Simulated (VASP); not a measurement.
# W8C8F in VASP: single point with PBE

Aim: the single point of W8C8F with PBE.

Program: VASP 6.6.1. These are calculated values, not measurements. Logs are shortened: lines on timing, memory, paths and dates and some standing lists are left out, and cuts for length are marked.

**1. The cell of the first run**

The cell holds a slab with vacuum, 17 atoms: a = 5.678 Å, b = 5.678 Å, c = 15.183 Å, α = 90.00°, β = 90.00°, γ = 120.00°.

**2. Single point, PBE**

INCAR

```
  ALGO = Normal
  EDIFF = 1E-7
  ENCUT = 520
  GGA = PE
  ISIF = 2
  ISMEAR = 0
  LASPH = True
  LCHARG = True
  LELF = True
  LREAL = Auto
  LVHAR = True
  LWAVE = False
  NBANDS = 90
  NELM = 60
  PREC = Accurate
  SIGMA = 0.1
```

KPOINTS

```
k-points
0
Gamma
  4 4 1
```

POSCAR

```
W8C8F
1.0
    5.6779000000      0.0000000000      0.0000000000
   -2.8389500000      4.9172060000      0.0000000000
    0.0000000000      0.0000000000     15.1826300000
W C F
8 8 1
Direct
    0.0000000000      0.0000000000      0.0658646756
    0.0004330645      0.0019834434      0.2564436465
    0.0000000000      0.5000000000      0.0658646756
    0.0004158866      0.4987810151      0.2564252702
    0.5000000000      0.0000000000      0.0658646756
    0.5003476358      0.0003821276      0.2618577282
    0.5000000000      0.5000000000      0.0658646756
    0.5056017056      0.5029852319      0.2516114797
    0.3344354117      0.1651789655      0.1548587432
    0.3297026208      0.1869122424      0.3369468267
    0.3344298114      0.6693953843      0.1548443847
    0.3297126578      0.6432520826      0.3369447191
    0.8303970792      0.1652440431      0.1557822327
    0.8372365208      0.1688385640      0.3350985962
    0.8374831224      0.6687956535      0.1524837923
    0.8271108087      0.6637240742      0.3302669564
    0.3308565333      0.4158408251      0.4262776607
```

Potentials or basis: VASP PAW PBE potentials, release 64 (W_sv, C, F).

Launch:

```sh
$ cat potpaw_PBE.64/W_sv/POTCAR potpaw_PBE.64/C/POTCAR potpaw_PBE.64/F/POTCAR > POTCAR
$ mpirun -np 1 vasp_std > vasp.out
```

OUTCAR:

```text
EDIFF = 1E-7
   ENCUT = 520
   GGA = PE
   ISIF = 2
   ISMEAR = 0
   LASPH = True
   LREAL = Auto
   NELM = 60
   PREC = Accurate

 ion  position               nearest neighbor table
   1  0.000  0.000  0.066-  15 2.09   9 2.13  13 2.14   5 2.84   5 2.84   3 2.84   3 2.84   7 2.84
                             7 2.84   2 2.89
   2  0.000  0.002  0.256-  16 2.01  14 2.01  10 2.03  13 2.24   9 2.25  15 2.28   4 2.82   8 2.82
                             6 2.84   6 2.84   4 2.86   8 2.86   1 2.89
   3  0.000  0.500  0.066-  15 2.09  11 2.13  13 2.14   7 2.84   7 2.84   5 2.84   1 2.84   1 2.84
                             5 2.84   4 2.89
   4  0.000  0.499  0.256-  16 2.01  14 2.01  12 2.03  13 2.24  11 2.25  15 2.27   2 2.82   8 2.82
                             6 2.84   6 2.84   2 2.86   8 2.86   3 2.89
   5  0.500  0.000  0.066-  11 2.11   9 2.11  13 2.12   1 2.84   1 2.84   3 2.84   7 2.84   7 2.84
                             3 2.84   6 2.98
   6  0.500  0.000  0.262-  14 2.00  12 2.09  10 2.09  13 2.29   9 2.30  11 2.30   4 2.84   2 2.84
                             8 2.84   8 2.84   2 2.84   4 2.84   5 2.98
   7  0.500  0.500  0.066-  15 2.12   9 2.13  11 2.13   8 2.82   3 2.84   3 2.84   5 2.84   5 2.84
                             1 2.84   1 2.84
   8  0.506  0.503  0.252-  16 1.98  10 2.03  12 2.03  11 2.22   9 2.22  15 2.22   7 2.82   2 2.82
                             4 2.82   6 2.84   6 2.84   4 2.86   2 2.86
   9  0.334  0.165  0.155-   5 2.11   1 2.13   7 2.13   8 2.22   2 2.25   6 2.30
  10  0.330  0.187  0.337-  17 1.88   8 2.03   2 2.03   6 2.09
  11  0.334  0.669  0.155-   5 2.11   3 2.13   7 2.13   8 2.22   4 2.25   6 2.30
  12  0.330  0.643  0.337-  17 1.87   8 2.03   4 2.03   6 2.09
  13  0.830  0.165  0.156-   5 2.12   3 2.14   1 2.14   2 2.24   4 2.24   6 2.29
  14  0.837  0.169  0.335-   6 2.00   4 2.01   2 2.01
  15  0.837  0.669  0.152-   1 2.09   3 2.09   7 2.12   8 2.22   4 2.27   2 2.28
  16  0.827  0.664  0.330-   8 1.98   2 2.01   4 2.01
  17  0.331  0.416  0.426-  12 1.87  10 1.88

  LATTYP: Found a hexagonal cell.
 ALAT       =     5.6779000000
 C/A-ratio  =     2.6739868613

  Lattice vectors:

 A1 = (   5.6779000000,   0.0000000000,   0.0000000000)
 A2 = (  -2.8389500000,   4.9172060000,   0.0000000000)
 A3 = (   0.0000000000,   0.0000000000,  15.1826300000)

Analysis of symmetry for initial positions (statically):
=====================================================================
 Subroutine PRICEL returns:
 Original cell was already a primitive cell.

 Routine SETGRP: Setting up the symmetry group for a
 hexagonal supercell.

 Subroutine GETGRP returns: Found  1 space group operations
 (whereof  1 operations were pure point group operations)
 out of a pool of 24 trial point group operations.

The static configuration has the point symmetry C_1 .

Analysis of symmetry for dynamics (positions and initial velocities):
=====================================================================
 Subroutine PRICEL returns:
 Original cell was already a primitive cell.

 Routine SETGRP: Setting up the symmetry group for a
 hexagonal supercell.

 Subroutine GETGRP returns: Found  1 space group operations
 (whereof  1 operations were pure point group operations)
 out of a pool of 24 trial point group operations.

The dynamic configuration has the point symmetry C_1 .

 Subroutine INISYM returns: Found  1 space group operations
 (whereof  1 operations are pure point group operations),
 and found     1 'primitive' translations

----------------------------------------------------------------------------------------

                                     Primitive cell

  volume of cell :     423.8900

  direct lattice vectors                    reciprocal lattice vectors
     5.677900000  0.000000000  0.000000000     0.176121453  0.101683761  0.000000000
    -2.838950000  4.917206000  0.000000000     0.000000000  0.203367522  0.000000000
     0.000000000  0.000000000 15.182630000     0.000000000  0.000000000  0.065864741

  length of vectors
     5.677900000  5.677900312 15.182630000     0.203367533  0.203367522  0.065864741

  position of ions in fractional coordinates (direct lattice)
     0.000000000  0.000000000  0.065864676
     0.000433065  0.001983443  0.256443647
     0.000000000  0.500000000  0.065864676
     0.000415887  0.498781015  0.256425270
     0.500000000  0.000000000  0.065864676
     0.500347636  0.000382128  0.261857728
[... 9 lines left out ...]
     0.827110809  0.663724074  0.330266956
     0.330856533  0.415840825  0.426277661

  ion indices of the primitive-cell ions
   primitive index   ion index
                 1           1
                 2           2
                 3           3
                 4           4
                 5           5
                 6           6
[... 9 lines left out ...]
                16          16
                17          17

----------------------------------------------------------------------------------------

 KPOINTS: k-points

Automatic generation of k-mesh.
 Grid dimensions read from file:
 generate k-points for:    4    4    1

 Generating k-lattice:

  Cartesian coordinates                     Fractional coordinates (reciprocal lattice)
     0.044030363  0.025420940  0.000000000     0.250000000  0.000000000  0.000000000
     0.000000000  0.050841881  0.000000000     0.000000000  0.250000000  0.000000000
     0.000000000  0.000000000  0.065864741     0.000000000  0.000000000  1.000000000

  Length of vectors
     0.050841883  0.050841881  0.065864741

  Shift w.r.t. Gamma in fractional coordinates (k-lattice)
     0.000000000  0.000000000  0.000000000

 Subroutine IBZKPT returns following result:
 ===========================================

 Found     10 irreducible k-points:

 Following reciprocal coordinates:
            Coordinates               Weight
  0.000000  0.000000  0.000000      1.000000
  0.250000  0.000000  0.000000      2.000000
  0.000000  0.250000  0.000000      2.000000
 -0.250000  0.250000  0.000000      2.000000
  0.500000  0.000000  0.000000      1.000000
  0.000000  0.500000  0.000000      1.000000
  0.500000  0.500000  0.000000      1.000000
  0.250000  0.250000  0.000000      2.000000
 -0.250000  0.500000  0.000000      2.000000
  0.500000  0.250000  0.000000      2.000000
   k-points           NKPTS =     10   k-points in BZ     NKDIM =     10   number of bands    NBANDS=     90
   number of dos      NEDOS =    301   number of ions     NIONS =     17
   total plane-waves  NPLWV = 211680
   dimension x,y,z NGX =    42 NGY =   42 NGZ =  120
   dimension x,y,z NGXF=    84 NGYF=   84 NGZF=  240
   ions per type =               8   8   1
   NGX,Y,Z   is equivalent  to a cutoff of  12.30, 12.30, 13.14 a.u.
   NGXF,Y,Z  is equivalent  to a cutoff of  24.59, 24.59, 26.28 a.u.
 SYSTEM =  unknown system
   PREC   = accura    normal or accurate (medium, high low for compatibility)
   ISTART =      0    job   : 0-new  1-cont  2-samecut
   ICHARG =      2    charge: 1-file 2-atom 10-const
   ISPIN  =      1    spin polarized calculation?
   LNONCOLLINEAR =      F non collinear calculations
   LSORBIT =      F    spin-orbit coupling
   LASPH  =      T    aspherical Exc in radial PAW
   ENCUT  =  520.0 eV  38.22 Ry    6.18 a.u.  10.56 10.56 28.23*2*pi/ulx,y,z
   NELM   =     60;   NELMIN=  2; NELMDL= -5     # of ELM steps
   EDIFF  = 0.1E-06   stopping-criterion for ELM
   LREAL  =      T    real-space projection
   EDIFFG = 0.1E-05   stopping-criterion for IOM
   NSW    =      0    number of steps for IOM
   IBRION =     -1    ionic relax: 0-MD 1-quasi-New 2-CG
   NFREE  =      0    steps in history (QN), initial steepest desc. (CG)
   ISIF   =      2    stress and relaxation
   ISYM   =      2    0-nonsym 1-usesym 2-fastsym
   POTIM  = 0.5000    time-step for ionic-motion
   TEBEG  =    0.0;   TEEND  =   0.0 temperature during run
   PSTRESS=    0.0 pullay stress
   NELECT =     151.0000    total number of electrons
   NUPDOWN=      -1.0000    fix difference up-down
   EMIN   =  10.00;   EMAX   =-10.00  energy-range for DOS
   EFERMI =   0.00;   METHOD = LEGACY
   ISMEAR =     0;   SIGMA  =   0.10  broadening in eV -4-tet -1-fermi 0-gaus
   EFERMI_NEDOS =   21; number of points for ismear=-14 and -15
   IALGO  =     38    algorithm
   IMIX   =      4    mixing-type and parameters
     AMIX     =   0.40;   BMIX     =  1.00
     AMIX_MAG =   1.60;   BMIX_MAG =  1.00
  volume/ion in A,a.u.               =      24.93       168.27
  Fermi-wavevector in a.u.,A,eV,Ry     =   1.160511  2.193049 18.324147  1.346787
  Thomas-Fermi vector in A             =   2.297093
   LORBIT       =      0    0 simple, 1 ext, 2 COOP (PROOUT), +10 PAW based schemes
   GGA     = PE    functional components
   LHFCALC =     F    Hartree Fock is set to
   AEXX    =    0.0000 exact exchange contribution
   IVDW    =     0    specifies the selected vdW correction
   LEPSILON=     F    determine dielectric tensor
   LRPA    =     F    only Hartree local field effects (RPA)
 non-spin polarized calculation
 Gauss-broadening in eV      SIGMA  =   0.10
  energy-cutoff  :      520.00
  volume of cell :      423.89
 maximum number of plane-waves:     11469
   NGX = 21   NGY = 21   NGZ = 57

 number of electron     151.0000025 magnetization

 Free energy of the ion-electron system (eV)
  ---------------------------------------------------
  ext. energy  EPLUGINS =         0.00000000
  ---------------------------------------------------
  free energy    TOTEN  =      -164.30234127 eV

  energy without entropy =     -164.25373058  energy(sigma->0) =     -164.27803592

 E-fermi :   0.9073     XC(G=0):  -6.8346

 val. band max:        0.9063257235   @ k =   0.0000   0.2500   0.0000
 cond. band min:       0.9117348655   @ k =   0.2500   0.0000   0.0000
 fundamental gap:      0.0054091420
 Fermi energy:         0.9073314298

 k-point     1 :       0.0000    0.0000    0.0000
  band No.  band energies     occupation
      1     -72.9106      2.00000
      2     -72.8722      2.00000
      3     -72.8074      2.00000
      4     -72.7895      2.00000
      5     -72.7791      2.00000
      6     -72.7271      2.00000
[... 79 lines left out ...]
     86       3.5846      0.00000
     87       3.8657      0.00000

 k-point     2 :       0.2500    0.0000    0.0000
  band No.  band energies     occupation
      1     -72.9080      2.00000
      2     -72.8621      2.00000
      3     -72.8132      2.00000
      4     -72.7895      2.00000
      5     -72.7836      2.00000
      6     -72.7273      2.00000
[... 709 lines left out ...]
     86       3.5080      0.00000
     87       3.6200      0.00000

 k-point    10 :       0.5000    0.2500    0.0000
  band No.  band energies     occupation
      1     -72.9058      2.00000
      2     -72.8470      2.00000
      3     -72.8192      2.00000
      4     -72.8023      2.00000
      5     -72.7800      2.00000
      6     -72.7216      2.00000
[... 79 lines left out ...]
     86       3.5269      0.00000
     87       3.6177      0.00000
 [bands above 87 left out]

------------------------ aborting loop because EDIFF is reached ----------------------------------------

  FORCE on cell =-STRESS in cart. coord.  units (eV):
  Direction    XX          YY          ZZ          XY          YZ          ZX
  --------------------------------------------------------------------------------------
  -------------------------------------------------------------------------------------
  Total       24.3719232     22.5990548      0.7345328      1.5470402     -0.2589213     -0.3782253
  in kB       92.1185794     85.4176674      2.7763141      5.8473492     -0.9786452     -1.4295785
  external PRESSURE =      60.1041870 kB  Pullay stress =       0.0000000 kB

 VOLUME and BASIS-vectors are now :
 -----------------------------------------------------------------------------
  energy-cutoff  :      520.00
  volume of cell :      423.89
      direct lattice vectors                 reciprocal lattice vectors
     5.677900000  0.000000000  0.000000000     0.176121453  0.101683761  0.000000000
    -2.838950000  4.917206000  0.000000000     0.000000000  0.203367522  0.000000000
     0.000000000  0.000000000 15.182630000     0.000000000  0.000000000  0.065864741

 POSITION                                       TOTAL-FORCE (eV/Angst)
 -----------------------------------------------------------------------------------
      0.00000      0.00000      1.00000        -0.016360      0.167754     -0.054264
     -0.00317      0.00975      3.89349         0.001292     -0.002493     -0.044290
     -1.41948      2.45860      1.00000         0.132803     -0.092511     -0.055810
     -1.41365      2.45261      3.89321         0.002263     -0.000542     -0.040439
      2.83895      0.00000      1.00000         0.004145      0.007978      0.345253
      2.83984      0.00188      3.97569        -0.013324     -0.014037     -0.008605
[... 9 lines left out ...]
      2.81197      3.26367      5.01432        -0.011303     -0.005272      0.123988
      0.69802      2.04478      6.47202        -0.057073     -0.020675      0.019843
 -----------------------------------------------------------------------------------
    total drift:                               -0.003841      0.001394     -0.006643

  FREE ENERGIE OF THE ION-ELECTRON SYSTEM (eV)
  ---------------------------------------------------
  free  energy   TOTEN  =      -164.3023412731 eV

  energy  without entropy=     -164.2537305754  energy(sigma->0) =     -164.27803592
```

Wall time 14 min (1 thread of Intel Xeon Platinum 8488C (Sapphire Rapids), shared host); peak memory 0.6 GiB.

Results:

| Item | Value |
| --- | --- |
| Free energy | -164.3023 eV |
| Largest force | 0.415 eV/Å |
| Band gap on the k mesh | zero (an odd number of electrons rules out a gap without spin polarisation) |

Forces in eV/Å, atoms in the order of the input:
```
W   -0.016  0.168 -0.054
W    0.001 -0.002 -0.044
W    0.133 -0.093 -0.056
W    0.002 -0.001 -0.040
W    0.004  0.008  0.345
W   -0.013 -0.014 -0.009
W   -0.045 -0.022 -0.412
W   -0.002 -0.007 -0.055
C    0.007 -0.002 -0.003
C   -0.016 -0.008  0.043
C    0.003  0.007  0.000
C   -0.011 -0.023  0.052
C   -0.005 -0.001  0.004
C    0.020  0.011  0.093
C    0.007  0.005 -0.009
C   -0.011 -0.005  0.124
F   -0.057 -0.021  0.020
```

Caveat: there is no dipole correction, which matters where the two faces differ; spin-orbit coupling is left out, which moves the levels of the heavy elements; an odd number of electrons without spin polarisation forces a metal; a magnetic or distorted state may lie lower.
